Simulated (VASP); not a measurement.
# Sr3BiP (Pm-3m) in VASP: single point with r2SCAN

Aim: the single point of Sr3BiP with r2SCAN.

All numbers are computed with VASP 6.6.1; they aren't measurements. Logs are shortened: lines on timing, memory, paths and dates and some standing lists are left out, and cuts for length are marked.

## (1) The cell of the first run

Symmetry: Pm-3m, No. 221, cubic system. The conventional cell has a = 5.777 Å, b = 5.777 Å, c = 5.777 Å, α = 90.00°, β = 90.00°, γ = 90.00°. Within 3.8 Å of Sr (site symmetry 4/mmm) lie 2 P at 2.89 Å. Within 5.4 Å of Bi (site symmetry m-3m) lie 12 Sr at 4.08 Å and 8 P at 5.00 Å. Within 3.8 Å of P (site symmetry m-3m) lie 6 Sr at 2.89 Å.

## (2) Single point, r2SCAN

The input, POSCAR:

```
Sr3BiP
1.0
    5.7767490000      0.0000000000      0.0000000000
    0.0000000000      5.7767490000      0.0000000000
    0.0000000000      0.0000000000      5.7767490000
Sr Bi P
3 1 1
Direct
    0.0000000000      0.5000000000      0.5000000000
    0.5000000000      0.0000000000      0.5000000000
    0.5000000000      0.5000000000      0.0000000000
    0.0000000000      0.0000000000      0.0000000000
    0.5000000000      0.5000000000      0.5000000000
```

The input, INCAR.step1:

```
SYSTEM = Sr3BiP
PREC = Accurate ; ENCUT = 550
ISMEAR = 1 ; SIGMA = 0.0515
LREAL = .False. ; LASPH = .True.
NELM = 120 ; NBANDS = 33
GGA = PE ; ALGO = Normal
EDIFF = 1E-5 ; LWAVE = .True.
LCHARG = .False. ; GGA_COMPAT = .False.
```

The input, INCAR.step2:

```
SYSTEM = Sr3BiP
PREC = Accurate ; ENCUT = 550
EDIFF = 1E-6 ; ISMEAR = 1
SIGMA = 0.0515 ; LREAL = .False.
LASPH = .True. ; NELM = 120
ALGO = Normal ; ISIF = 2
LWAVE = .False. ; LCHARG = .True.
METAGGA = R2SCAN ; LMIXTAU = .True.
LELF = .True. ; LVHAR = .True.
NBANDS = 33 ; ISTART = 1
GGA_COMPAT = .False.
```

The input, KPOINTS:

```
Automatic mesh
0
Gamma
  4 4 4
  0 0 0
```

Potentials or basis: VASP PAW PBE potentials, release 64 (Sr_sv, Bi_d, P).

The run is started by

```sh
> cat potpaw_PBE.64/Sr_sv/POTCAR potpaw_PBE.64/Bi_d/POTCAR potpaw_PBE.64/P/POTCAR > POTCAR
> cp INCAR.step1 INCAR
> mpirun -np 1 vasp_std > vasp.out
> cp INCAR.step2 INCAR
> mpirun -np 1 vasp_std > vasp.out
```

OUTCAR:

```text
SYSTEM = Sr3BiP
   PREC = Accurate
   ENCUT = 550
   EDIFF = 1E-6
   ISMEAR = 1
   LREAL = .False.
   LASPH = .True.
   NELM = 120
   ISIF = 2
   METAGGA = R2SCAN
   ISTART = 1

 ion  position               nearest neighbor table
   1  0.000  0.500  0.500-   5 2.89   5 2.89   4 4.08   2 4.08   3 4.08   4 4.08   2 4.08   4 4.08
                             4 4.08   2 4.08   3 4.08   3 4.08   3 4.08   2 4.08
   2  0.500  0.000  0.500-   5 2.89   5 2.89   4 4.08   1 4.08   3 4.08   4 4.08   1 4.08   3 4.08
                             3 4.08   3 4.08   1 4.08   4 4.08   4 4.08   1 4.08
   3  0.500  0.500  0.000-   5 2.89   5 2.89   4 4.08   1 4.08   1 4.08   2 4.08   2 4.08   2 4.08
                             4 4.08   2 4.08   1 4.08   4 4.08   1 4.08   4 4.08
   4  0.000  0.000  0.000-   1 4.08   2 4.08   3 4.08   1 4.08   2 4.08   1 4.08   3 4.08   1 4.08
                             2 4.08   3 4.08   2 4.08   3 4.08
   5  0.500  0.500  0.500-   1 2.89   2 2.89   3 2.89   3 2.89   2 2.89   1 2.89

  LATTYP: Found a simple cubic cell.
 ALAT       =     5.7767490000

  Lattice vectors:

 A1 = (   5.7767490000,   0.0000000000,   0.0000000000)
 A2 = (   0.0000000000,   5.7767490000,   0.0000000000)
 A3 = (   0.0000000000,   0.0000000000,   5.7767490000)

Analysis of symmetry for initial positions (statically):
=====================================================================
 Subroutine PRICEL returns:
 Original cell was already a primitive cell.

 Routine SETGRP: Setting up the symmetry group for a
 simple cubic supercell.

 Subroutine GETGRP returns: Found 48 space group operations
 (whereof 48 operations were pure point group operations)
 out of a pool of 48 trial point group operations.

The static configuration has the point symmetry O_h .

Analysis of symmetry for dynamics (positions and initial velocities):
=====================================================================
 Subroutine PRICEL returns:
 Original cell was already a primitive cell.

 Routine SETGRP: Setting up the symmetry group for a
 simple cubic supercell.

 Subroutine GETGRP returns: Found 48 space group operations
 (whereof 48 operations were pure point group operations)
 out of a pool of 48 trial point group operations.

The dynamic configuration has the point symmetry O_h .

 Subroutine INISYM returns: Found 48 space group operations
 (whereof 48 operations are pure point group operations),
 and found     1 'primitive' translations

----------------------------------------------------------------------------------------

                                     Primitive cell
[... 86 lines left out ...]
   IBRION =     -1    ionic relax: 0-MD 1-quasi-New 2-CG
   NFREE  =      0    steps in history (QN), initial steepest desc. (CG)
   ISIF   =      2    stress and relaxation
   ISYM   =      2    0-nonsym 1-usesym 2-fastsym
   POTIM  = 0.5000    time-step for ionic-motion
   TEBEG  =    0.0;   TEEND  =   0.0 temperature during run
   PSTRESS=    0.0 pullay stress
   NELECT =      50.0000    total number of electrons
   NUPDOWN=      -1.0000    fix difference up-down
   EMIN   =  10.00;   EMAX   =-10.00  energy-range for DOS
   EFERMI =   0.00;   METHOD = LEGACY
   ISMEAR =     1;   SIGMA  =   0.05  broadening in eV -4-tet -1-fermi 0-gaus
   EFERMI_NEDOS =   21; number of points for ismear=-14 and -15
   IALGO  =     38    algorithm
   IMIX   =      4    mixing-type and parameters
     AMIX     =   0.40;   BMIX     =  1.00
     AMIX_MAG =   1.60;   BMIX_MAG =  1.00
  volume/ion in A,a.u.               =      38.55       260.18
  Fermi-wavevector in a.u.,A,eV,Ry     =   1.044034  1.972938 14.830447  1.090007
  Thomas-Fermi vector in A             =   2.178769
   LORBIT       =      0    0 simple, 1 ext, 2 COOP (PROOUT), +10 PAW based schemes
   METAGGA = R2SCAN    functional components
   LHFCALC =     F    Hartree Fock is set to
   AEXX    =    0.0000 exact exchange contribution
   IVDW    =     0    specifies the selected vdW correction
   LEPSILON=     F    determine dielectric tensor
   LRPA    =     F    only Hartree local field effects (RPA)
 non-spin polarized calculation
 Methfessel and Paxton  Order N= 1 SIGMA  =   0.05
  energy-cutoff  :      550.00
  volume of cell :      192.77
 maximum number of plane-waves:      5695
 NGX is ok and might be reduce to    48
   NGX = 23   NGY = 23   NGZ = 23

 number of electron      50.0000003 magnetization

 Free energy of the ion-electron system (eV)
  ---------------------------------------------------
  ext. energy  EPLUGINS =         0.00000000
  ---------------------------------------------------
  free energy    TOTEN  =      -118.30685622 eV

  energy without entropy =     -118.30699618  energy(sigma->0) =     -118.30690287

 E-fermi :   2.6602     XC(G=0):  -8.6478

 val. band max:        2.6168183677   @ k =   0.0000   0.0000   0.0000
 cond. band min:       2.9793629854   @ k =   0.0000   0.0000   0.0000
 fundamental gap:      0.3625446177
 Fermi energy:         2.6601753020

 k-point     1 :       0.0000    0.0000    0.0000
  band No.  band energies     occupation
      1     -34.3986      2.00000
      2     -34.3699      2.00000
      3     -34.3699      2.00000
      4     -19.3877      2.00000
      5     -19.3877      2.00000
      6     -19.3877      2.00000
[... 349 lines left out ...]
     32       6.1233      0.00000
     33       7.4614      0.00000

------------------------ aborting loop because EDIFF is reached ----------------------------------------

  FORCE on cell =-STRESS in cart. coord.  units (eV):
  Direction    XX          YY          ZZ          XY          YZ          ZX
  --------------------------------------------------------------------------------------
  -------------------------------------------------------------------------------------
  Total       -0.3229532     -0.3229532     -0.3229532     -0.0000000      0.0000000      0.0000000
  in kB       -2.6841060     -2.6841060     -2.6841060     -0.0000000      0.0000000      0.0000000
  external PRESSURE =      -2.6841060 kB  Pullay stress =       0.0000000 kB

 VOLUME and BASIS-vectors are now :
 -----------------------------------------------------------------------------
  energy-cutoff  :      550.00
  volume of cell :      192.77
      direct lattice vectors                 reciprocal lattice vectors
     5.776749000  0.000000000  0.000000000     0.173107746  0.000000000  0.000000000
     0.000000000  5.776749000  0.000000000     0.000000000  0.173107746  0.000000000
     0.000000000  0.000000000  5.776749000     0.000000000  0.000000000  0.173107746

 POSITION                                       TOTAL-FORCE (eV/Angst)
 -----------------------------------------------------------------------------------
      0.00000      2.88837      2.88837         0.000000      0.000000      0.000000
      2.88837      0.00000      2.88837         0.000000      0.000000      0.000000
      2.88837      2.88837      0.00000         0.000000      0.000000      0.000000
      0.00000      0.00000      0.00000         0.000000      0.000000      0.000000
      2.88837      2.88837      2.88837         0.000000      0.000000      0.000000
 -----------------------------------------------------------------------------------
    total drift:                                0.000000      0.000000     -0.000000

  FREE ENERGIE OF THE ION-ELECTRON SYSTEM (eV)
  ---------------------------------------------------
  free  energy   TOTEN  =      -118.3068562174 eV

  energy  without entropy=     -118.3069961825  energy(sigma->0) =     -118.30690287
```

OUTCAR.step1:

```text
SYSTEM = Sr3BiP
   PREC = Accurate
   ENCUT = 550
   ISMEAR = 1
   LREAL = .False.
   LASPH = .True.
[... 580 lines left out ...]
      2.88837      2.88837      0.00000         0.000000      0.000000      0.000000
      0.00000      0.00000      0.00000         0.000000      0.000000      0.000000
      2.88837      2.88837      2.88837         0.000000      0.000000      0.000000
 -----------------------------------------------------------------------------------
    total drift:                                0.000000      0.000000     -0.000000

  FREE ENERGIE OF THE ION-ELECTRON SYSTEM (eV)
  ---------------------------------------------------
  free  energy   TOTEN  =       -18.8054560105 eV

  energy  without entropy=      -18.8048564855  energy(sigma->0) =      -18.80525617
```

Run time: 4.4 min. Hardware: 1 thread of Intel Xeon 8481C, shared host; peak memory 0.4 GiB.

What came out:

```
Free energy            : -118.3069 eV
Pressure               : -0.3 GPa
Band gap on the k mesh : 0.36 eV
```

Levels at points of the mesh, in eV from the valence-band top:
| k point | band 21 | band 22 | band 23 | band 24 | band 25 | band 26 | band 27 | band 28 | band 29 | band 30 |
| --- | --- | --- | --- | --- | --- | --- | --- | --- | --- | --- |
| (0.00, 0.00, 0.00) | -1.27 | -1.27 | 0.00 | 0.00 | 0.00 | 0.36 | 1.01 | 1.01 | 1.38 | 1.38 |
| (0.50, 0.00, 0.00) | -2.05 | -1.24 | -1.24 | -0.79 | -0.79 | 1.63 | 1.70 | 1.94 | 3.10 | 3.19 |
| (0.50, 0.50, 0.00) | -2.88 | -1.45 | -1.17 | -1.17 | -0.84 | 2.21 | 2.34 | 2.34 | 2.38 | 3.22 |
| (0.50, 0.50, 0.50) | -2.81 | -2.81 | -1.24 | -1.24 | -1.24 | 2.32 | 2.32 | 2.32 | 2.70 | 3.51 |

Caveat: the PAW data sets were made with another functional, which shifts forces and pressure a little; spin-orbit coupling is left out, which moves the levels of the heavy elements.
